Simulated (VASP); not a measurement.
## Beryllium: pressure against volume, fitted and tested on a withheld row

System: Beryllium, 2 Be in the cell, space group P6_3/mmc. From the study “A VASP study of Beryllium (PBEsol): structure first, properties next”.

Method: PBEsol; plane waves and PAW (Be) (VASP 6.6.1). Settings shared by all rows: PAW datasets (Be), PAW release PBE 64, 13×13×8 k-mesh, ENCUT 400 eV, ISMEAR 1, SIGMA 0.2 eV. Modes at Γ alone can't show that the crystal is stable at other wave vectors. All values are for a static lattice at zero temperature.

Each row is one run; the cell is scaled evenly and the fractional positions agree within 0.0002.

Computed values, one withheld:

```csv
volume (Å³/atom),pressure (GPa)
7.3911,8.57
7.5483,?
7.7056,2.66
7.8628,0.06
8.0201,-2.31
8.1774,-4.50
8.3346,-6.50
```

**Question.** Fit the rows given and predict the pressure at volume = 7.5483 Å³/atom.

**Law.** The bulk modulus is B = −dP/d ln V, and it changes with volume, so the pressure is fitted as a parabola in u = ln(V/7.8628). In symbols, P = c0 + c1 u + c2 u², with pressure in GPa.

**Fit.** Least squares on 6 rows gives c0 = 0.066017, c1 = -124.618 and c2 = 206.721.

```csv
volume (Å³/atom),u,computed,fit,computed − fit
7.3911,-0.061866,8.57,8.567,0.003
7.7056,-0.020195,2.66,2.667,-0.007
7.8628,0,0.06,0.066,-0.006
8.0201,0.019808,-2.31,-2.321,0.011
8.1774,0.039231,-4.50,-4.505,0.005
8.3346,0.058273,-6.50,-6.494,-0.006
```

At V = 7.8628, where u = 0, the slope gives B = −dP/d ln V = 125 GPa. The fit crosses zero pressure at u = 5.3e-4, V = 7.867 Å³/atom.

Shape and fractional positions are held, so this modulus can lie above that of a cell free to relax.

**Prediction.** At volume = 7.5483 Å³/atom, u = -0.04082, so the law predicts 5.497 GPa. The computed value is 5.48 GPa, 0.017 below the prediction (0.3 % of it). The row lies between fitted rows, so this is an interpolation. The miss is 2.5 times the rms residual of the fit, 0.007.

Wall times in the study that this comes from, which may hold more runs than are used here (VASP, SCF, PBEsol, Be, 2 atoms, k-mesh 13×13×8, cutoff 400 eV): 7 runs, 7.8 to 9.8 s each, on 2 MPI ranks of AMD EPYC 7R13 (Zen 3), shared host.

[Lines on the potential files, build, host, timing and source positions are cut from VASP's logs without a mark.]

[Logs are printed without paths, hosts, clocks, repeated set-up lines and the standing remarks that a program may print on its own settings, such as how far it seeks lower states.]

[Hosts, paths, dates, database ids (printed as entryN), source tags and the programs' standing remarks are cut or masked in the printed files.]

[A measured line is paired with the nearest computed mode of its activity, which favours agreement.]

[In band tables of VASP the shares of atoms and orbitals are scaled to a sum of 1 inside the atoms' spheres.]
